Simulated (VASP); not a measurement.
# BiPd (P6_3/mmc) in VASP: a series of runs, part 2 of 3

VASP 6.6.1. Earlier steps stand in the parts before.

## 4. Electric field gradients, PBEsol (23.37 Å³/atom)

This run uses another cell than the first one, of 23.37 Å³/atom.

INCAR

```
SYSTEM = BiPd
PREC = Accurate
ENCUT = 520
EDIFF = 1E-8
ISMEAR = -1
SIGMA = 0.03
LREAL = .False.
LASPH = .True.
NELM = 60
ALGO = Normal
ISIF = 2
LWAVE = .False.
LCHARG = .False.
GGA = PS
LEFG = .True.
NBANDS = 33
```

KPOINTS

```
regular mesh
0
Gamma
  9 9 6
  0 0 0
```

POSCAR

```
BiPd
1.0
    4.3129633611      0.0000000000      0.0000000000
   -2.1564816806      3.7351358364      0.0000000000
    0.0000000000      0.0000000000      5.8015969596
Bi Pd
2 2
Direct
    0.3333333333      0.6666666667      0.2500000000
    0.6666666667      0.3333333333      0.7500000000
    0.0000000000      0.0000000000      0.0000000000
    0.0000000000      0.0000000000      0.5000000000
```

Potentials or basis: VASP PAW PBE potentials, release 64 (Bi_d, Pd).

Started as:

```bash
> cat potpaw_PBE.64/Bi_d/POTCAR potpaw_PBE.64/Pd/POTCAR > POTCAR
> mpirun -np 1 vasp_std > vasp.out
```

OUTCAR:

```text
SYSTEM = BiPd
   PREC = Accurate
   ENCUT = 520
   EDIFF = 1E-8
   ISMEAR = -1
   LREAL = .False.
   LASPH = .True.
   NELM = 60
   ISIF = 2
   GGA = PS

 ion  position               nearest neighbor table
   1  0.333  0.667  0.250-   3 2.88   4 2.88   3 2.88   4 2.88   3 2.88   4 2.88   2 3.82   2 3.82
                             2 3.82   2 3.82   2 3.82   2 3.82
   2  0.667  0.333  0.750-   3 2.88   4 2.88   3 2.88   4 2.88   3 2.88   4 2.88   1 3.82   1 3.82
                             1 3.82   1 3.82   1 3.82   1 3.82
   3  0.000  0.000  0.000-   1 2.88   2 2.88   2 2.88   1 2.88   2 2.88   1 2.88   4 2.90   4 2.90

   4  0.000  0.000  0.500-   1 2.88   2 2.88   2 2.88   1 2.88   2 2.88   1 2.88   3 2.90   3 2.90

  LATTYP: Found a hexagonal cell.
 ALAT       =     4.3129633611
 C/A-ratio  =     1.3451533143

  Lattice vectors:

 A1 = (   4.3129633611,   0.0000000000,   0.0000000000)
 A2 = (  -2.1564816806,   3.7351358364,   0.0000000000)
 A3 = (   0.0000000000,   0.0000000000,   5.8015969596)

Analysis of symmetry for initial positions (statically):
=====================================================================
 Subroutine PRICEL returns:
 Original cell was already a primitive cell.

 Routine SETGRP: Setting up the symmetry group for a
 hexagonal supercell.

 Subroutine GETGRP returns: Found 24 space group operations
 (whereof 12 operations were pure point group operations)
 out of a pool of 24 trial point group operations.

The static configuration has the point symmetry D_3d.
 The point group associated with its full space group is D_6h.

Analysis of symmetry for dynamics (positions and initial velocities):
=====================================================================
 Subroutine PRICEL returns:
 Original cell was already a primitive cell.

 Routine SETGRP: Setting up the symmetry group for a
 hexagonal supercell.

 Subroutine GETGRP returns: Found 24 space group operations
 (whereof 12 operations were pure point group operations)
 out of a pool of 24 trial point group operations.

The dynamic configuration has the point symmetry D_3d.
 The point group associated with its full space group is D_6h.

 Subroutine INISYM returns: Found 24 space group operations
 (whereof 12 operations are pure point group operations),
 and found     1 'primitive' translations

----------------------------------------------------------------------------------------

                                     Primitive cell

  volume of cell :      93.4608

  direct lattice vectors                    reciprocal lattice vectors
     4.312963361  0.000000000  0.000000000     0.231859146  0.133863940  0.000000000
    -2.156481681  3.735135836  0.000000000     0.000000000  0.267727880  0.000000000
     0.000000000  0.000000000  5.801596960     0.000000000  0.000000000  0.172366334

  length of vectors
     4.312963361  4.312963361  5.801596960     0.267727880  0.267727880  0.172366334

  position of ions in fractional coordinates (direct lattice)
     0.333333333  0.666666667  0.250000000
     0.666666667  0.333333333  0.750000000
     0.000000000  0.000000000  0.000000000
     0.000000000  0.000000000  0.500000000

[... 88 lines left out ...]
   PSTRESS=    0.0 pullay stress
   NELECT =      50.0000    total number of electrons
   NUPDOWN=      -1.0000    fix difference up-down
   EMIN   =  10.00;   EMAX   =-10.00  energy-range for DOS
   EFERMI =   0.00;   METHOD = LEGACY
   ISMEAR =    -1;   SIGMA  =   0.03  broadening in eV -4-tet -1-fermi 0-gaus
   EFERMI_NEDOS =   21; number of points for ismear=-14 and -15
   IALGO  =     38    algorithm
   IMIX   =      4    mixing-type and parameters
     AMIX     =   0.40;   BMIX     =  1.00
     AMIX_MAG =   1.60;   BMIX_MAG =  1.00
  volume/ion in A,a.u.               =      23.37       157.68
  Fermi-wavevector in a.u.,A,eV,Ry     =   1.328990  2.511426 24.030793  1.766213
  Thomas-Fermi vector in A             =   2.458186
   LORBIT       =      0    0 simple, 1 ext, 2 COOP (PROOUT), +10 PAW based schemes
   GGA     = PS    functional components
   LHFCALC =     F    Hartree Fock is set to
   AEXX    =    0.0000 exact exchange contribution
   IVDW    =     0    specifies the selected vdW correction
   LEPSILON=     F    determine dielectric tensor
   LRPA    =     F    only Hartree local field effects (RPA)
 non-spin polarized calculation
  energy-cutoff  :      520.00
  volume of cell :       93.46
 maximum number of plane-waves:      2550
   NGX = 17   NGY = 17   NGZ = 21

 number of electron      50.0000009 magnetization

 Free energy of the ion-electron system (eV)
  ---------------------------------------------------
  ext. energy  EPLUGINS =         0.00000000
  ---------------------------------------------------
  free energy    TOTEN  =       -21.72717939 eV

  energy without entropy =      -21.71971972  energy(sigma->0) =      -21.72344955

 E-fermi :   8.0092     XC(G=0): -11.2090

 val. band max:        7.9930197980   @ k =   0.4444   0.1111   0.1667
 cond. band min:       8.0099116999   @ k =   0.1111   0.0000   0.0000
 fundamental gap:      0.0168919019
 Fermi energy:         8.0092303362

 k-point     1 :       0.0000    0.0000    0.0000
  band No.  band energies     occupation
      1     -14.6752      2.00000
      2     -14.6752      2.00000
      3     -14.6416      2.00000
      4     -14.6376      2.00000
      5     -14.6376      2.00000
      6     -14.6322      2.00000
[... 853 lines left out ...]
     32      16.3149      0.00000
     33      16.9435      0.00000

 [... further k-points ...]
[... 5 lines left out ...]
  --------------------------------------------------------------------------------------
  -------------------------------------------------------------------------------------
  Total       -2.8267208     -2.8267208     -3.2784205      0.0000000      0.0000000     -0.0000000
  in kB      -48.4578081    -48.4578081    -56.2011897      0.0000000      0.0000000     -0.0000000
  external PRESSURE =     -51.0389353 kB  Pullay stress =       0.0000000 kB

 VOLUME and BASIS-vectors are now :
 -----------------------------------------------------------------------------
  energy-cutoff  :      520.00
  volume of cell :       93.46
      direct lattice vectors                 reciprocal lattice vectors
     4.312963361  0.000000000  0.000000000     0.231859146  0.133863940  0.000000000
    -2.156481681  3.735135836  0.000000000     0.000000000  0.267727880  0.000000000
     0.000000000  0.000000000  5.801596960     0.000000000  0.000000000  0.172366334

 POSITION                                       TOTAL-FORCE (eV/Angst)
 -----------------------------------------------------------------------------------
     -0.00000      2.49009      1.45040         0.000000      0.000000      0.000000
      2.15648      1.24505      4.35120        -0.000000      0.000000      0.000000
      0.00000      0.00000      0.00000        -0.000000      0.000000      0.000000
      0.00000      0.00000      2.90080        -0.000000      0.000000      0.000000
 -----------------------------------------------------------------------------------
    total drift:                               -0.000000      0.000000      0.000000

  FREE ENERGIE OF THE ION-ELECTRON SYSTEM (eV)
  ---------------------------------------------------
  free  energy   TOTEN  =       -21.7271793866 eV

  energy  without entropy=      -21.7197197184  energy(sigma->0) =      -21.72344955

 Electric field gradients (V/A^2)
---------------------------------------------------------------------
 ion       V_xx      V_yy      V_zz      V_xy      V_xz      V_yz
---------------------------------------------------------------------
   1     -25.805   -25.803    51.608     0.002    -0.000    -0.000
   2     -25.805   -25.803    51.608     0.002     0.000     0.000
   3      22.023    22.022   -44.045    -0.001    -0.000     0.000
   4      22.023    22.022   -44.045    -0.001     0.000    -0.000
---------------------------------------------------------------------

 Electric field gradients after diagonalization (V/A^2)
 (convention: |V_zz| > |V_xx| > |V_yy|)
----------------------------------------------------------------------
 ion       V_xx      V_yy      V_zz     asymmetry (V_yy - V_xx)/ V_zz
----------------------------------------------------------------------
   1     -25.806   -25.802    51.608       0.000
   2     -25.806   -25.802    51.608       0.000
   3      22.024    22.021   -44.045       0.000
   4      22.024    22.021   -44.045       0.000
----------------------------------------------------------------------

           NMR quadrupolar parameters

 Cq : quadrupolar parameter    Cq=e*Q*V_zz/h
 eta: asymmetry parameters     (V_yy - V_xx)/ V_zz
 Q  : nuclear electric quadrupole moment in mb (millibarn)
----------------------------------------------------------------------
 ion       Cq(MHz)       eta       Q (mb)
----------------------------------------------------------------------
   1       0.125       0.000       1.000
   2       0.125       0.000       1.000
   3      -0.106       0.000       1.000
   4      -0.106       0.000       1.000
----------------------------------------------------------------------
```

Run time: 1.9 min. Hardware: 1 thread of Intel Xeon Platinum 8259CL at 2.50GHz (Skylake/Cascade Lake), shared host; peak memory 0.29 GiB.

Results:

| Property | Result |
| --- | --- |
| Free energy | -21.7272 eV |
| Pressure | -5.1 GPa |
| Band gap on the k mesh | zero (bands 25 and 26 overlap by 3.70 eV) |
| Largest electric field gradient by atom | Bi +51.6; Pd -44.0 V/Å² |

Levels at points of the mesh, in eV from the Fermi level:
```
           k point  band 22  band 23  band 24  band 25  band 26  band 27  band 28  band 29
(0.00, 0.00, 0.00)    -1.85     0.06     0.90     0.90     2.93     2.95     3.01     3.01
(0.00, 0.00, 0.50)    -2.62    -0.85    -0.85     2.30     2.30     2.30     2.30     5.03
```

Electric field gradients, principal values (V/Å²):
```tsv
atom	least	middle	greatest (by size)
1 Bi	-25.802	-25.806	51.608
2 Bi	-25.802	-25.806	51.608
3 Pd	22.021	22.024	-44.045
4 Pd	22.021	22.024	-44.045
```

Caveat: the cell stands under tension; without QUAD_EFG the Cq values of the log hold for a quadrupole moment of 1 mb, not for the nuclei; the PAW data sets were made with another functional, which shifts forces and pressure a little; spin-orbit coupling is left out, which moves the levels of the heavy elements.

## 5. Electric field gradients, PBEsol (22.92 Å³/atom)

This run uses another cell than the first one, of 22.92 Å³/atom.

INCAR

```
SYSTEM = BiPd
  ALGO = Normal
  EDIFF = 1E-8
  ENCUT = 520
  GGA = PS
  ISIF = 2
  ISMEAR = -1
  LASPH = .TRUE.
  LCHARG = .FALSE.
  LEFG = .TRUE.
  LREAL = .FALSE.
  LWAVE = .FALSE.
  NBANDS = 33
  NELM = 60
  PREC = Accurate
  SIGMA = 0.03
```

KPOINTS

```
k-points
0
G
  9 9 6
  0 0 0
```

POSCAR

```
BiPd
1.0
    4.2856653933      0.0000000000      0.0000000000
   -2.1428326967      3.7114951028      0.0000000000
    0.0000000000      0.0000000000      5.7648770077
Bi Pd
2 2
Direct
    0.3333333333      0.6666666667      0.2500000000
    0.6666666667      0.3333333333      0.7500000000
    0.0000000000      0.0000000000      0.0000000000
    0.0000000000      0.0000000000      0.5000000000
```

Potentials or basis: VASP PAW PBE potentials, release 64 (Bi_d, Pd).

Started as:

```bash
> cat potpaw_PBE.64/Bi_d/POTCAR potpaw_PBE.64/Pd/POTCAR > POTCAR
> mpirun -np 1 vasp_std > vasp.out
```

OUTCAR:

```text
SYSTEM = BiPd
   EDIFF = 1E-8
   ENCUT = 520
   GGA = PS
   ISIF = 2
   ISMEAR = -1
   LASPH = .TRUE.
   LREAL = .FALSE.
   NELM = 60
   PREC = Accurate

 ion  position               nearest neighbor table
   1  0.333  0.667  0.250-   3 2.86   4 2.86   3 2.86   4 2.86   3 2.86   4 2.86   2 3.80   2 3.80
                             2 3.80   2 3.80   2 3.80   2 3.80
   2  0.667  0.333  0.750-   3 2.86   4 2.86   3 2.86   4 2.86   3 2.86   4 2.86   1 3.80   1 3.80
                             1 3.80   1 3.80   1 3.80   1 3.80
   3  0.000  0.000  0.000-   1 2.86   2 2.86   2 2.86   1 2.86   2 2.86   1 2.86   4 2.88   4 2.88

   4  0.000  0.000  0.500-   1 2.86   2 2.86   2 2.86   1 2.86   2 2.86   1 2.86   3 2.88   3 2.88

  LATTYP: Found a hexagonal cell.
 ALAT       =     4.2856653933
 C/A-ratio  =     1.3451533143

  Lattice vectors:

 A1 = (   4.2856653933,   0.0000000000,   0.0000000000)
 A2 = (  -2.1428326967,   3.7114951028,   0.0000000000)
 A3 = (   0.0000000000,   0.0000000000,   5.7648770077)

Analysis of symmetry for initial positions (statically):
=====================================================================
 Subroutine PRICEL returns:
[... 1073 lines left out ...]
      0.00000      0.00000      0.00000         0.000000      0.000000      0.000000
      0.00000      0.00000      2.88244         0.000000      0.000000      0.000000
 -----------------------------------------------------------------------------------
    total drift:                               -0.000000      0.000000     -0.000000

  FREE ENERGIE OF THE ION-ELECTRON SYSTEM (eV)
  ---------------------------------------------------
  free  energy   TOTEN  =       -21.7738895240 eV

  energy  without entropy=      -21.7657028226  energy(sigma->0) =      -21.76979617

 Electric field gradients (V/A^2)
---------------------------------------------------------------------
 ion       V_xx      V_yy      V_zz      V_xy      V_xz      V_yz
---------------------------------------------------------------------
   1     -28.385   -28.384    56.769     0.001     0.000    -0.000
   2     -28.385   -28.384    56.769     0.001    -0.000     0.000
   3      22.857    22.856   -45.713    -0.001    -0.000     0.000
   4      22.857    22.856   -45.713    -0.001     0.000    -0.000
---------------------------------------------------------------------

 Electric field gradients after diagonalization (V/A^2)
 (convention: |V_zz| > |V_xx| > |V_yy|)
----------------------------------------------------------------------
 ion       V_xx      V_yy      V_zz     asymmetry (V_yy - V_xx)/ V_zz
----------------------------------------------------------------------
   1     -28.386   -28.383    56.769       0.000
   2     -28.386   -28.383    56.769       0.000
   3      22.858    22.855   -45.713       0.000
   4      22.858    22.855   -45.713       0.000
----------------------------------------------------------------------

           NMR quadrupolar parameters

 Cq : quadrupolar parameter    Cq=e*Q*V_zz/h
 eta: asymmetry parameters     (V_yy - V_xx)/ V_zz
 Q  : nuclear electric quadrupole moment in mb (millibarn)
----------------------------------------------------------------------
 ion       Cq(MHz)       eta       Q (mb)
----------------------------------------------------------------------
   1       0.137       0.000       1.000
   2       0.137       0.000       1.000
   3      -0.111       0.000       1.000
   4      -0.111       0.000       1.000
----------------------------------------------------------------------
```

OSZICAR:

```text
N       E                     dE             d eps       ncg     rms          rms(c)
DAV:   1     0.526534913726E+03    0.52653E+03   -0.24951E+04  3185   0.181E+03
DAV:   2     0.280260201859E+02   -0.49851E+03   -0.47924E+03  3200   0.493E+02
DAV:   3    -0.202540501122E+02   -0.48280E+02   -0.46752E+02  3707   0.159E+02
DAV:   4    -0.220250081134E+02   -0.17710E+01   -0.17644E+01  3677   0.315E+01
DAV:   5    -0.221113717509E+02   -0.86364E-01   -0.86354E-01  4754   0.660E+00    0.664E+00
DAV:   6    -0.218623002378E+02    0.24907E+00   -0.62366E-01  3662   0.640E+00    0.327E+00
DAV:   7    -0.217971609798E+02    0.65139E-01   -0.15632E-01  4012   0.364E+00    0.190E+00
DAV:   8    -0.217748724813E+02    0.22288E-01   -0.94728E-02  3383   0.217E+00    0.339E-01
DAV:   9    -0.217739396003E+02    0.93288E-03   -0.71924E-03  3900   0.867E-01    0.690E-02
DAV:  10    -0.217738837475E+02    0.55853E-04   -0.32759E-04  4183   0.201E-01    0.312E-02
DAV:  11    -0.217738897762E+02   -0.60287E-05   -0.36868E-05  3849   0.383E-02    0.498E-03
DAV:  12    -0.217738898119E+02   -0.35663E-07   -0.32881E-06  4273   0.138E-02    0.304E-03
DAV:  13    -0.217738896082E+02    0.20362E-06   -0.40050E-07  3577   0.472E-03    0.618E-04
DAV:  14    -0.217738895158E+02    0.92420E-07   -0.35460E-08  3408   0.186E-03    0.274E-04
DAV:  15    -0.217738895240E+02   -0.82155E-08   -0.35172E-09  1878   0.455E-04
   1 F= -.21773890E+02 E0= -.21769796E+02  d E =-.818670E-02
```

stdout:

```text
POSCAR found type information on POSCAR BiPd
 POSCAR found :  2 types and       4 ions
 scaLAPACK will be used
 -----------------------------------------------------------------------------
|                                                                             |
|                                                                             |
|     You enforced a specific xc type in the INCAR file but a different       |
|     I HOPE YOU KNOW WHAT YOU ARE DOING!                                     |
|                                                                             |
 -----------------------------------------------------------------------------

 LDA part: xc-table for (Slater+PW92), standard interpolation
 POSCAR, INCAR and KPOINTS ok, starting setup
 FFT: planning ... GRIDC
 FFT: planning ... GRID_SOFT
 FFT: planning ... GRID
 WAVECAR not read
 entering main loop
ion   1

ion   2

ion   3

ion   4
```

Run time: 3.2 min. Hardware: 1 thread of Intel Xeon 8259CL, shared host; peak memory 0.29 GiB.

Results:

```
Free energy                             : -21.7739 eV
Pressure                                : -3.5 GPa
Band gap on the k mesh                  : zero (bands 25 and 26 overlap by 3.79 eV)
Largest electric field gradient by atom : Bi +56.8; Pd -45.7 V/Å²
```

Electric field gradients, principal values (V/Å²):
| atom | least | middle | greatest (by size) |
| --- | --- | --- | --- |
| 1 Bi | -28.383 | -28.386 | 56.769 |
| 2 Bi | -28.383 | -28.386 | 56.769 |
| 3 Pd | 22.855 | 22.858 | -45.713 |
| 4 Pd | 22.855 | 22.858 | -45.713 |

Caveat: the cell stands under tension; without QUAD_EFG the Cq values of the log hold for a quadrupole moment of 1 mb, not for the nuclei; the PAW data sets were made with another functional, which shifts forces and pressure a little; spin-orbit coupling is left out, which moves the levels of the heavy elements.

(Part 2 of 3 ends here.)
